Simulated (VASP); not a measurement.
# MgTi (P1) in VASP: single point with r2SCAN+D3(BJ)

Aim: the single point of MgTi with r2SCAN+D3(BJ).

Program: VASP 6.6.1. These are calculated values, not measurements. Logs are shortened: lines on timing, memory, paths and dates and some standing lists are left out, and cuts for length are marked.

### 1 The cell of the first run

The typed cell holds 2 atoms: a = 2.841 Å, b = 2.909 Å, c = 5.218 Å, α = 89.66°, β = 90.20°, γ = 118.79°.

### 2 Single point, r2SCAN+D3(BJ)

Contents of POSCAR:

```
MgTi
1.0
    2.8409800000      0.0112600000     -0.0049800000
   -1.4107400000      2.5435400000      0.0086700000
   -0.0090500000      0.0129600000      5.2183000000
Mg Ti
1 1
Direct
    0.0113400000      0.0672100000      0.9857400000
    0.6547200000      0.2836700000      0.5219100000
```

Contents of INCAR.step1:

```
  PREC = Accurate
  ENCUT = 660
  ISMEAR = 1
  SIGMA = 0.1
  LREAL = False
  LASPH = True
  NELM = 120
  NBANDS = 14
  GGA = PE
  ALGO = Normal
  EDIFF = 1E-5
  LWAVE = True
  LCHARG = False
  GGA_COMPAT = False
```

Contents of INCAR.step2:

```
  PREC = Accurate
  ENCUT = 660
  EDIFF = 1E-6
  ISMEAR = 1
  SIGMA = 0.1
  LREAL = False
  LASPH = True
  NELM = 120
  ALGO = Normal
  ISIF = 2
  LWAVE = False
  LCHARG = False
  METAGGA = R2SCAN
  LMIXTAU = True
  IVDW = 12
  VDW_S6 = 1.0
  VDW_S8 = 0.78981345
  VDW_A1 = 0.49484001
  VDW_A2 = 5.73083694
  NBANDS = 14
  ISTART = 1
  GGA_COMPAT = False
```

Contents of KPOINTS:

```
Automatic mesh
0
Gamma
  6 6 3
```

Potentials or basis: VASP PAW PBE potentials, release 64 (Mg, Ti_sv).

Command:

```console
> cat potpaw_PBE.64/Mg/POTCAR potpaw_PBE.64/Ti_sv/POTCAR > POTCAR
> cp INCAR.step1 INCAR
> mpirun -np 1 vasp_std > vasp.out
> cp INCAR.step2 INCAR
> mpirun -np 1 vasp_std > vasp.out
```

OUTCAR:

```text
PREC = Accurate
   ENCUT = 660
   EDIFF = 1E-6
   ISMEAR = 1
   LREAL = False
   LASPH = True
   NELM = 120
   ISIF = 2
   METAGGA = R2SCAN
   IVDW = 12
   ISTART = 1
 IVDW          = 12

 ion  position               nearest neighbor table
   1  0.011  0.067  0.986-   2 2.80   2 2.92   2 3.15   2 3.15   2 3.23
   2  0.655  0.284  0.522-   1 2.80   1 2.92   1 3.15   1 3.15   1 3.23

  LATTYP: Found a triclinic cell.
 ALAT       =     2.9085835467
 B/A-ratio  =     1.0066414653
 C/A-ratio  =     1.7941117583
 COS(alpha) =     0.0025801916
 COS(beta)  =     0.0059938430
 COS(gamma) =     0.5261329266

  Lattice vectors:

 A1 = (   1.4107400000,  -2.5435400000,  -0.0086700000)
 A2 = (  -1.4302400000,  -2.5548000000,  -0.0036900000)
 A3 = (   0.0090500000,  -0.0129600000,  -5.2183000000)

Analysis of symmetry for initial positions (statically):
=====================================================================
 Subroutine PRICEL returns:
 Original cell was already a primitive cell.

 Routine SETGRP: Setting up the symmetry group for a
 triclinic supercell.

 Subroutine GETGRP returns: Found  1 space group operations
 (whereof  1 operations were pure point group operations)
 out of a pool of  2 trial point group operations.

The static configuration has the point symmetry C_1 .

Analysis of symmetry for dynamics (positions and initial velocities):
=====================================================================
 Subroutine PRICEL returns:
 Original cell was already a primitive cell.

 Routine SETGRP: Setting up the symmetry group for a
 triclinic supercell.

 Subroutine GETGRP returns: Found  1 space group operations
 (whereof  1 operations were pure point group operations)
 out of a pool of  2 trial point group operations.

The dynamic configuration has the point symmetry C_1 .

 Subroutine INISYM returns: Found  1 space group operations
 (whereof  1 operations are pure point group operations),
 and found     1 'primitive' translations

----------------------------------------------------------------------------------------

                                     Primitive cell

  volume of cell :      37.7907

  direct lattice vectors                    reciprocal lattice vectors
     2.840980000  0.011260000 -0.004980000     0.351219365  0.194798635  0.000125318
    -1.410740000  2.543540000  0.008670000    -0.001556534  0.392292869 -0.000976985
    -0.009050000  0.012960000  5.218300000     0.000337767 -0.000465876  0.191635033

  length of vectors
     2.841006679  2.908583547  5.218323941     0.401623662  0.392297174  0.191635897

  position of ions in fractional coordinates (direct lattice)
     0.011340000  0.067210000  0.985740000
     0.654720000  0.283670000  0.521910000

  ion indices of the primitive-cell ions
   primitive index   ion index
                 1           1
                 2           2

----------------------------------------------------------------------------------------

 KPOINTS: Automatic mesh

Automatic generation of k-mesh.
 Grid dimensions read from file:
 generate k-points for:    6    6    3

 Generating k-lattice:

  Cartesian coordinates                     Fractional coordinates (reciprocal lattice)
     0.058536561  0.032466439  0.000020886     0.166666667 -0.000000000 -0.000000000
    -0.000259422  0.065382145 -0.000162831     0.000000000  0.166666667 -0.000000000
     0.000112589 -0.000155292  0.063878344    -0.000000000  0.000000000  0.333333333

  Length of vectors
     0.066937277  0.065382862  0.063878632

  Shift w.r.t. Gamma in fractional coordinates (k-lattice)
     0.000000000  0.000000000  0.000000000

 Subroutine IBZKPT returns following result:
 ===========================================

 Found     56 irreducible k-points:

 Following reciprocal coordinates:
            Coordinates               Weight
  0.000000  0.000000  0.000000      1.000000
  0.166667 -0.000000  0.000000      2.000000
  0.333333 -0.000000 -0.000000      2.000000
  0.500000  0.000000  0.000000      1.000000
  0.000000  0.166667  0.000000      2.000000
  0.166667  0.166667  0.000000      2.000000
[... 16 lines left out ...]
  0.333333 -0.000000  0.333333      2.000000
  0.500000 -0.000000  0.333333      2.000000
 [... further k-points ...]
   k-points           NKPTS =     56   k-points in BZ     NKDIM =     56   number of bands    NBANDS=     14
   number of dos      NEDOS =    301   number of ions     NIONS =      2
   total plane-waves  NPLWV =  27648
   dimension x,y,z NGX =    24 NGY =   24 NGZ =   48
   dimension x,y,z NGXF=    48 NGYF=   48 NGZF=   96
   ions per type =               1   1
   NGX,Y,Z   is equivalent  to a cutoff of  14.04, 13.72, 15.29 a.u.
   NGXF,Y,Z  is equivalent  to a cutoff of  28.09, 27.44, 30.58 a.u.
 SYSTEM =  unknown system
   PREC   = accura    normal or accurate (medium, high low for compatibility)
   ISTART =      1    job   : 0-new  1-cont  2-samecut
   ICHARG =      0    charge: 1-file 2-atom 10-const
   ISPIN  =      1    spin polarized calculation?
   LNONCOLLINEAR =      F non collinear calculations
   LSORBIT =      F    spin-orbit coupling
   LASPH  =      T    aspherical Exc in radial PAW
   ENCUT  =  660.0 eV  48.51 Ry    6.96 a.u.   5.95  6.09 10.93*2*pi/ulx,y,z
   NELM   =    120;   NELMIN=  2; NELMDL=  0     # of ELM steps
   EDIFF  = 0.1E-05   stopping-criterion for ELM
   LREAL  =      F    real-space projection
   EDIFFG = 0.1E-04   stopping-criterion for IOM
   NSW    =      0    number of steps for IOM
   IBRION =     -1    ionic relax: 0-MD 1-quasi-New 2-CG
   NFREE  =      0    steps in history (QN), initial steepest desc. (CG)
   ISIF   =      2    stress and relaxation
   ISYM   =      2    0-nonsym 1-usesym 2-fastsym
   POTIM  = 0.5000    time-step for ionic-motion
   TEBEG  =    0.0;   TEEND  =   0.0 temperature during run
   PSTRESS=    0.0 pullay stress
   NELECT =      14.0000    total number of electrons
   NUPDOWN=      -1.0000    fix difference up-down
   EMIN   =  10.00;   EMAX   =-10.00  energy-range for DOS
   EFERMI =   0.00;   METHOD = LEGACY
   ISMEAR =     1;   SIGMA  =   0.10  broadening in eV -4-tet -1-fermi 0-gaus
   EFERMI_NEDOS =   21; number of points for ismear=-14 and -15
   IALGO  =     38    algorithm
   IMIX   =      4    mixing-type and parameters
     AMIX     =   0.40;   BMIX     =  1.00
     AMIX_MAG =   1.60;   BMIX_MAG =  1.00
  volume/ion in A,a.u.               =      18.90       127.51
  Fermi-wavevector in a.u.,A,eV,Ry     =   1.175770  2.221883 18.809169  1.382435
  Thomas-Fermi vector in A             =   2.312145
   LORBIT       =      0    0 simple, 1 ext, 2 COOP (PROOUT), +10 PAW based schemes
   METAGGA = R2SCAN    functional components
   LHFCALC =     F    Hartree Fock is set to
   AEXX    =    0.0000 exact exchange contribution
   IVDW    =    12    specifies the selected vdW correction
   LEPSILON=     F    determine dielectric tensor
   LRPA    =     F    only Hartree local field effects (RPA)
 non-spin polarized calculation
 Methfessel and Paxton  Order N= 1 SIGMA  =   0.10
  energy-cutoff  :      660.00
  volume of cell :       37.79
 maximum number of plane-waves:      1474
   NGX = 11   NGY = 13   NGZ = 21

 number of electron      14.0000001 magnetization

 Free energy of the ion-electron system (eV)
  ---------------------------------------------------
  ext. energy  EPLUGINS =         0.00000000
  ---------------------------------------------------
  free energy    TOTEN  =       -16.46523320 eV

  energy without entropy =      -16.46309458  energy(sigma->0) =      -16.46452032

 E-fermi :   5.3816     XC(G=0): -10.8187

 val. band max:        5.3751858683   @ k =  -0.1667   0.3333   0.0000
 cond. band min:       5.3839338565   @ k =   0.1667  -0.3333   0.3333
 fundamental gap:      0.0087479882
 Fermi energy:         5.3815938718

 k-point     1 :       0.0000    0.0000    0.0000
  band No.  band energies     occupation
      1     -53.7246      2.00000
      2     -29.0240      2.00000
      3     -28.6015      2.00000
      4     -28.5668      2.00000
      5      -1.8538      2.00000
      6       2.9247      2.00000
      7       3.8294      2.00000
      8       6.3928     -0.00000
      9       6.8866     -0.00000
     10       8.1914      0.00000
     11       8.2099      0.00000
     12       8.5649      0.00000
     13      19.9375      0.00000
     14      20.2358      0.00000

 k-point     2 :       0.1667   -0.0000    0.0000
  band No.  band energies     occupation
      1     -53.7011      2.00000
      2     -29.0017      2.00000
      3     -28.7240      2.00000
      4     -28.6240      2.00000
      5      -1.1118      2.00000
      6       3.6376      2.00000
      7       3.9762      2.00000
      8       6.1320     -0.00000
      9       7.1474     -0.00000
     10       8.0299      0.00000
     11       8.3124      0.00000
     12       8.8179      0.00000
     13      15.8721      0.00000
     14      18.8729      0.00000

 k-point     3 :       0.3333   -0.0000   -0.0000
  band No.  band energies     occupation
      1     -53.6537      2.00000
      2     -29.0106      2.00000
      3     -28.9567      2.00000
      4     -28.6894      2.00000
      5       0.9408      2.00000
      6       4.1980      2.00000
      7       4.4216      2.00000
      8       5.9687     -0.00000
      9       7.7254      0.00000
     10       8.4368      0.00000
     11       8.9569      0.00000
     12       9.4486      0.00000
     13      11.1829      0.00000
     14      16.2535      0.00000

 k-point     4 :       0.5000    0.0000    0.0000
  band No.  band energies     occupation
      1     -53.6299      2.00000
      2     -29.1512      2.00000
      3     -28.9341      2.00000
      4     -28.7213      2.00000
      5       3.0510      2.00000
      6       4.1224      2.00000
      7       4.5894      2.00000
      8       4.9931      2.00000
      9       7.5847      0.00000
     10       9.1996      0.00000
     11       9.4113      0.00000
     12       9.8973      0.00000
     13      10.9076      0.00000
     14      13.9775      0.00000

 k-point     5 :       0.0000    0.1667    0.0000
  band No.  band energies     occupation
      1     -53.7044      2.00000
      2     -29.0045      2.00000
      3     -28.7342      2.00000
      4     -28.5941      2.00000
      5      -1.1474      2.00000
      6       3.5925      2.00000
      7       3.9848      2.00000
      8       5.9540     -0.00000
      9       7.3774     -0.00000
     10       8.0768      0.00000
     11       8.2503      0.00000
[... 276 lines left out ...]
 k-point    22 :       0.1667    0.0000    0.3333
  band No.  band energies     occupation
      1     -53.7011      2.00000
      2     -29.0023      2.00000
      3     -28.7240      2.00000
      4     -28.6240      2.00000
      5      -0.5252      2.00000
      6       1.6843      2.00000
      7       5.0247      2.00001
      8       6.1455     -0.00000
      9       7.1512     -0.00000
     10       7.4152      0.00000
     11       8.0187      0.00000
     12      11.3850      0.00000
     13      15.9967      0.00000
     14      16.9166      0.00000

 k-point    23 :       0.3333   -0.0000    0.3333
  band No.  band energies     occupation
      1     -53.6537      2.00000
      2     -29.0105      2.00000
      3     -28.9570      2.00000
      4     -28.6894      2.00000
      5       1.3647      2.00000
      6       3.2580      2.00000
      7       5.0642      2.00007
      8       6.0146     -0.00000
      9       6.8360     -0.00000
     10       7.7035      0.00000
     11       8.4441      0.00000
     12      11.0600      0.00000
     13      13.2214      0.00000
     14      15.1615      0.00000

 k-point    24 :       0.5000   -0.0000    0.3333
  band No.  band energies     occupation
      1     -53.6299      2.00000
      2     -29.1511      2.00000
      3     -28.9343      2.00000
      4     -28.7213      2.00000
      5       3.3828      2.00000
      6       3.5535      2.00000
      7       4.8394      2.00000
      8       6.0298     -0.00000
      9       6.9752     -0.00000
     10       7.5436      0.00000
     11       9.2624      0.00000
     12       9.5729      0.00000
     13      11.7215      0.00000
     14      15.5312      0.00000

 [... further k-points ...]

------------------------ aborting loop because EDIFF is reached ----------------------------------------

 Edisp (eV)   -0.41878

 E8    (eV) :    -0.1529

  FORCE on cell =-STRESS in cart. coord.  units (eV):
  Direction    XX          YY          ZZ          XY          YZ          ZX
  --------------------------------------------------------------------------------------
  -------------------------------------------------------------------------------------
  Total       0.91232    -1.23066     0.32633    -0.24563    -0.21067     0.18730
  in kB      38.67866   -52.17501    13.83494   -10.41363    -8.93165     7.94081
  external pressure =        0.11 kB  Pullay stress =        0.00 kB

 VOLUME and BASIS-vectors are now :
 -----------------------------------------------------------------------------
  energy-cutoff  :      660.00
  volume of cell :       37.79
      direct lattice vectors                 reciprocal lattice vectors
     2.840980000  0.011260000 -0.004980000     0.351219365  0.194798635  0.000125318
    -1.410740000  2.543540000  0.008670000    -0.001556534  0.392292869 -0.000976985
    -0.009050000  0.012960000  5.218300000     0.000337767 -0.000465876  0.191635033

 POSITION                                       TOTAL-FORCE (eV/Angst)
 -----------------------------------------------------------------------------------
     -0.07152      0.18385      5.14441         0.171435     -0.263950      0.920661
      1.45514      0.73566      2.72268        -0.171435      0.263950     -0.920661
 -----------------------------------------------------------------------------------
    total drift:                               -0.000152     -0.000539     -0.000004

  FREE ENERGIE OF THE ION-ELECTRON SYSTEM (eV)
  ---------------------------------------------------
  free  energy   TOTEN  =       -16.8840091886 eV

  energy  without entropy=      -16.8818705673  energy(sigma->0) =      -16.88329631
```

Wall time 2.7 min (1 thread of AMD EPYC 9R45 (Zen 5), shared host); peak memory 0.16 GiB.

Results:

* Free energy: -16.8840 eV
* Pressure: 0.0 GPa
* Largest force: 0.973 eV/Å
* Band gap on the k mesh: zero (band 7 reaches 5.44 eV, above the bottom of band 8 at 4.85 eV)
* Dispersion energy per atom: -0.209 eV

Forces in eV/Å, atoms in the order of the input:
```
Mg   0.171 -0.264  0.921
Ti  -0.171  0.264 -0.921
```

Caveat: the k points lie up to 0.42 Å⁻¹ apart; the PAW data sets were made with another functional, which shifts forces and pressure a little; pairwise dispersion overbinds metals, which lowers pressure and volume.
